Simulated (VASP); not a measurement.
# ScF₃ in VASP 6.6.1, single-point calculation

INCAR

```
LREAL = .FALSE.
EDIFF = 1E-7
SIGMA = 0.02
ISYM = 3
IBRION = -1
NSW = 0
PREC = Accurate
ISMEAR = -1
LWAVE = .FALSE.
ENCUT = 520
NBANDS = 24
ISIF = 2
LCHARG = .FALSE.
GGA = PE
LASPH = .TRUE.
NELM = 50
```

KPOINTS

```
KPOINTS created by Atomic Simulation Environment
0
Gamma
6 6 6
0 0 0
```

POSCAR

```
Sc F
 1.0000000000000000
     4.0660238072999997    0.0000000000000000    0.0000000000000000
     0.0000000000000000    4.0660238072999997    0.0000000000000000
     0.0000000000000000    0.0000000000000000    4.0660238072999997
 Sc  F
   1   3
Cartesian
  0.0000000000000000  0.0000000000000000  0.0000000000000000
  2.0330119036499998  0.0000000000000000  0.0000000000000000
  0.0000000000000000  2.0330119036499998  0.0000000000000000
  0.0000000000000000  0.0000000000000000  2.0330119036499998
```

The recommended PBE PAW datasets give the neutral cell 32 valence electrons.

Command

```
mpirun -np 1 vasp_std
```

Problem. How does this run end, and what does it give?

Solution. VASP stopped with an error.

OSZICAR

```
N       E                     dE             d eps       ncg     rms          rms(c)
DAV:   1     0.393785988546E+03    0.39379E+03   -0.15450E+04   960   0.136E+03
DAV:   2     0.438023524456E+01   -0.38941E+03   -0.36706E+03  1224   0.421E+02
DAV:   3    -0.312231251113E+02   -0.35603E+02   -0.35061E+02  1264   0.144E+02
DAV:   4    -0.323177995375E+02   -0.10947E+01   -0.10940E+01  1104   0.258E+01
DAV:   5    -0.323581098720E+02   -0.40310E-01   -0.40303E-01  1336   0.506E+00
```

Standard output (part)

```
POSCAR found type information on POSCAR ScF
 POSCAR found :  2 types and       4 ions
 LDA part: xc-table for (Slater+PW92), standard interpolation
 POSCAR, INCAR and KPOINTS ok, starting setup
 WAVECAR not read
 entering main loop
|                     _     ____    _    _    _____     _                     |
|                    | |   | |_) | | |  | | | |  __    | |                    |
|                    |_|   |  _ <  | |  | | | | |_ |   |_|                    |
|                     _    | |_) | | |__| | | |__| |    _                     |
|     internal error in CHECK_FULL_KPOINTS: KPOINTS_FULL not properly         |
|     initialised                                                             |
|     If you are not a developer, you should not encounter this problem.      |
|     Please submit a bug report.                                             |
```

The VASP run behind this (4 atoms in its input) lasted 11 s of wall time on one MPI rank of Intel Xeon Platinum 8488C. The host was shared with other jobs.
